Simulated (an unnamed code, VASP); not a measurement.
# C (Graphite) in two plane-wave programs

One calculation is typed for both programs; each brings its own data sets and cutoff. How far apart do they land?

Main program and level: unnamed code; plane waves, with VASP 6.6.1 beside it; band structure at HSE06.

**1. The starting structure**

It takes space group P6_3/mmc (No. 194, hexagonal). The conventional cell has a = 2.464 Å, b = 2.464 Å, c = 6.711 Å, α = 90.00°, β = 90.00°, γ = 120.00°. Nearest to C lie 3 C at 1.42 Å. Nearest to C lie 3 C at 1.42 Å.

Structure file:

```
C
1.0
     2.46400    0.00000    0.00000
    -1.23200    2.13389    0.00000
     0.00000    0.00000    6.71100
C
4
Direct
  0.66667 0.33333 0.75000
  0.33333 0.66667 0.25000
  0.00000 0.00000 0.75000
  0.00000 0.00000 0.25000
```

**2. VASP: band structure, HSE06**

Levels along a path test the potential and the projectors away from the mesh points.

Lines of VASP's logs that name or quote its potential files are left out.

The input, INCAR:

```
SYSTEM = C
PREC = Accurate
ENCUT = 460
EDIFF = 1E-06
NELM = 100
ISMEAR = 0
SIGMA = 0.03
LREAL = .FALSE.
ALGO = Normal
LHFCALC = .TRUE.
AEXX = 0.25
GGA = PE
HFSCREEN = 0.2
LASPH = .TRUE.
NBANDS = 14
PRECFOCK = Fast
LORBIT = 11
LWAVE = .FALSE.
LCHARG = .FALSE.
KPAR = 8
```

The input, POSCAR:

```
C
1.0
    2.4640000000      0.0000000000      0.0000000000
   -1.2320000000      2.1338865949      0.0000000000
    0.0000000000      0.0000000000      6.7110000000
C
4
Direct
    0.6666666667      0.3333333333      0.7500000000
    0.3333333333      0.6666666667      0.2500000000
    0.0000000000      0.0000000000      0.7500000000
    0.0000000000      0.0000000000      0.2500000000
```

The input, KPOINTS:

```
Automatic mesh
0
Gamma
7 7 2
0 0 0
```

The input, KPOINTS_OPT:

```
Line mode
10
Line-mode
Reciprocal
  0.00000000   0.00000000   0.00000000 GAMMA
  0.50000000   0.00000000   0.00000000 M

  0.50000000   0.00000000   0.00000000 M
  0.33333333   0.33333333   0.00000000 K

  0.33333333   0.33333333   0.00000000 K
  0.00000000   0.00000000   0.00000000 GAMMA

  0.00000000   0.00000000   0.00000000 GAMMA
  0.00000000   0.00000000   0.50000000 A

  0.00000000   0.00000000   0.50000000 A
  0.50000000   0.00000000   0.50000000 L

  0.50000000   0.00000000   0.50000000 L
  0.33333333   0.33333333   0.50000000 H

  0.33333333   0.33333333   0.50000000 H
  0.00000000   0.00000000   0.50000000 A

  0.50000000   0.00000000   0.50000000 L
  0.50000000   0.00000000   0.00000000 M

  0.33333333   0.33333333   0.00000000 K
  0.33333333   0.33333333   0.50000000 H
```

The projector-augmented-wave data sets are C (PBE family, release 64).

Run with:

```console
> mpirun -np 8 vasp_std
```

Numbers of over 12 decimals in the logs are rounded to 6 here.

Log:

```text
[banner, memory and clock lines left out]
running    8 mpi-ranks, on    1 nodes
 distrk:  each k-point on    1 cores,    8 groups
 distr:  one band on    1 cores,    1 groups

 POSCAR found type information on POSCAR C
 POSCAR found :  1 types and       4 ions
|                                                                             |
|           W    W    AA    RRRRR   N    N  II  N    N   GGGG   !!!           |
|           W    W   A  A   R    R  NN   N  II  NN   N  G    G  !!!           |
|           W    W  A    A  R    R  N N  N  II  N N  N  G       !!!           |
|           W WW W  AAAAAA  RRRRR   N  N N  II  N  N N  G  GGG   !            |
|           WW  WW  A    A  R   R   N   NN  II  N   NN  G    G                |
|           W    W  A    A  R    R  N    N  II  N    N   GGGG   !!!           |
|                                                                             |
|     For optimal performance we recommend to set                             |
|       NCORE = 2 up to number-of-cores-per-socket                            |
|     NCORE specifies how many cores store one orbital (NPAR=cpu/NCORE).      |
|     This setting can greatly improve the performance of VASP for DFT.       |
|     The default, NCORE=1 might be grossly inefficient on modern             |
|     multi-core architectures or massively parallel machines. Do your        |
|     Unfortunately you need to use the default for GW and RPA                |
|     calculations (for HF NCORE is supported but not extensively tested      |
|     yet).                                                                   |
|                                                                             |

 LDA part: xc-table for (Slater+PW92), standard interpolation
 found WAVECAR, reading the header
 POSCAR, INCAR and KPOINTS ok, starting setup
 FFT: planning ... GRIDC
 FFT: planning ... GRID_SOFT
 FFT: planning ... GRID
 reading WAVECAR
 the WAVECAR file was read successfully
 initial charge from wavefunction
 entering main loop
       N       E                     dE             d eps       ncg     rms          rms(c)
DAV:   1    -0.423986658151E+02   -0.42399E+02   -0.10182E+00   448   0.102E+01    0.144E+00
DAV:   2    -0.424046596886E+02   -0.59939E-02   -0.24060E-02   538   0.117E+00    0.973E-01
DAV:   3    -0.424034788282E+02    0.11809E-02   -0.69970E-04   568   0.228E-01    0.549E-01
DAV:   4    -0.424030911923E+02    0.38764E-03   -0.16448E-04   544   0.119E-01    0.305E-01
DAV:   5    -0.424029784194E+02    0.11277E-03   -0.39324E-05   562   0.617E-02    0.172E-01
DAV:   6    -0.424029429870E+02    0.35432E-04   -0.11815E-05   556   0.351E-02    0.962E-02
DAV:   7    -0.424029330247E+02    0.99623E-05   -0.39256E-06   544   0.203E-02    0.540E-02
DAV:   8    -0.424029307480E+02    0.22767E-05   -0.13277E-06   380   0.120E-02    0.310E-02
DAV:   9    -0.424029305049E+02    0.24308E-06   -0.70763E-07   308   0.915E-03
   1 F= -.42402931E+02 E0= -.42402931E+02  d E =-.197412E-15
 Start KPOINTS_OPT (optional k-point list driver)
k-point batch [1-16\90]
       N       E                     dE             ncg
DAV:   1    -0.147350882237E+03   -0.81163E+04      448
DAV:   2    -0.137478086041E+04   -0.12274E+04      588
DAV:   3    -0.147723134670E+04   -0.10245E+03      562
DAV:   4    -0.147895734639E+04   -0.17260E+01      580
DAV:   5    -0.147898581668E+04   -0.28470E-01      568
DAV:   6    -0.147898632478E+04   -0.50810E-03      556
DAV:   7    -0.147898633716E+04   -0.12373E-04      494
DAV:   8    -0.147898633756E+04   -0.40500E-06      398
[...]
k-point batch [81-90\90]
       N       E                     dE             ncg
DAV:   1     0.422353405117E+04   -0.84037E+04      280
DAV:   2     0.362701952020E+04   -0.59651E+03      328
DAV:   3     0.359502587332E+04   -0.31994E+02      352
DAV:   4     0.359454955901E+04   -0.47631E+00      370
DAV:   5     0.359454427938E+04   -0.52796E-02      370
DAV:   6     0.359454418942E+04   -0.89961E-04      376
DAV:   7     0.359454418711E+04   -0.23048E-05      352
DAV:   8     0.359454418703E+04   -0.78375E-07      296
```

OUTCAR, selected parts (step 2):

```text
ion  position               nearest neighbor table
   1  0.667  0.333  0.750-   3 1.42   3 1.42   3 1.42
   2  0.333  0.667  0.250-   4 1.42   4 1.42   4 1.42
   3  0.000  0.000  0.750-   1 1.42   1 1.42   1 1.42
   4  0.000  0.000  0.250-   2 1.42   2 1.42   2 1.42

  LATTYP: Found a hexagonal cell.
 ALAT       =     2.4640000000
 C/A-ratio  =     2.7236201299

 Subroutine GETGRP returns: Found 24 space group operations
 (whereof 12 operations were pure point group operations)

The static configuration has the point symmetry D_3d.
 The point group associated with its full space group is D_6h.

 Found     16 irreducible k-points:

   k-points           NKPTS =     16   k-points in BZ     NKDIM =     98   number of bands    NBANDS=     14

   dimension x,y,z NGX =    18 NGY =   18 NGZ =   48
   dimension x,y,z NGXF=    36 NGYF=   36 NGZF=   96

   ENCUT  =  460.0 eV  33.81 Ry    5.81 a.u.   4.31  4.31 11.74*2*pi/ulx,y,z

   NELECT =      16.0000    total number of electrons

 k-points in reciprocal lattice and weights: Automatic mesh
   0.00000000  0.00000000  0.00000000       0.010
   0.14285714  0.00000000  0.00000000       0.061
   0.28571429  0.00000000  0.00000000       0.061
   0.42857143  0.00000000  0.00000000       0.061
   0.14285714  0.14285714  0.00000000       0.061
   0.28571429  0.14285714  0.00000000       0.122
   0.42857143  0.14285714  0.00000000       0.061
   0.28571429  0.28571429  0.00000000       0.061
   0.00000000  0.00000000  0.50000000       0.010
[...]
0.42857143  0.14285714  0.50000000       0.061
   0.28571429  0.28571429  0.50000000       0.061

  exchange ACFDT corr.  =         0.00000000  see jH, gK, PRB 81, 115126

 average (electrostatic) potential at core
       1 -46.9945       2 -46.9945       3 -47.0338       4 -47.0338

 E-fermi :   3.6697

 k-point     1 :       0.0000    0.0000    0.0000
  band No.  band energies     occupation
    ...
      4      -3.0774      2.00000
      5       0.6456      2.00000
      6       0.6456      2.00000
      7       0.6655      2.00000
      8       0.6655      2.00000
      9       9.2830      0.00000
     10      13.9126      0.00000
     11      13.9126      0.00000
     12      13.9677      0.00000
     13      13.9678      0.00000
    ...

 k-point     2 :       0.1429    0.0000    0.0000
  band No.  band energies     occupation
    ...
      4      -2.4546      2.00000
      5      -1.2787      2.00000
      6      -1.2200      2.00000
      7      -0.3118      2.00000
      8      -0.2711      2.00000
      9       9.8917      0.00000
     10      13.8725      0.00000
     11      14.0349      0.00000
     12      15.7878      0.00000
     13      15.9695      0.00000
    ...

 k-point     3 :       0.2857    0.0000    0.0000
  band No.  band energies     occupation
    ...
      4      -5.1138      2.00000
      5      -2.6175      2.00000
      6      -1.9174      2.00000
      7      -1.8628      2.00000
      8      -0.6487      2.00000
      9      11.4834      0.00000
     10      11.7092      0.00000
     11      12.3844      0.00000
     12      13.2517      0.00000
     13      13.6008      0.00000
    ...

  energy-cutoff  :      460.00
  volume of cell :       35.29
      direct lattice vectors                 reciprocal lattice vectors
     2.464000000  0.000000000  0.000000000     0.405844156  0.234314233  0.000000000
    -1.232000000  2.133886595  0.000000000     0.000000000  0.468628465  0.000000000
     0.000000000  0.000000000  6.711000000     0.000000000  0.000000000  0.149009090

 POSITION                                       TOTAL-FORCE (eV/Angst)
 -----------------------------------------------------------------------------------
      1.23200      0.71130      5.03325         0.000000      0.000000     -0.000000
     -0.00000      1.42259      1.67775         0.000000     -0.000000      0.000000
      0.00000      0.00000      5.03325         0.000000     -0.000000     -0.000000
      0.00000      0.00000      1.67775        -0.000000      0.000000      0.000000
 -----------------------------------------------------------------------------------
    total drift:                                0.000000     -0.000000     -0.000000

  FREE ENERGIE OF THE ION-ELECTRON SYSTEM (eV)
  ---------------------------------------------------
  free  energy   TOTEN  =       -42.4029305049 eV

  energy  without entropy=      -42.4029305049  energy(sigma->0) =      -42.40293050

 total charge
# of ion       s       p       d       tot
------------------------------------------
    1        0.870   1.784   0.000   2.654
    2        0.870   1.784   0.000   2.654
    3        0.871   1.780   0.000   2.650
    4        0.871   1.780   0.000   2.650
--------------------------------------------------
tot          3.481   7.127   0.000  10.608

[... 3 further parts left out ...]
```

[end of part 1 of 2]

[Lines on the potential files, build, host, timing and source positions are cut from VASP's logs without a mark.]

[Logs are printed without paths, hosts, clocks, repeated set-up lines and the standing remarks that a program may print on its own settings, such as how far it seeks lower states.]

[Hosts, paths, dates, database ids (printed as entryN), source tags and the programs' standing remarks are cut or masked in the printed files.]
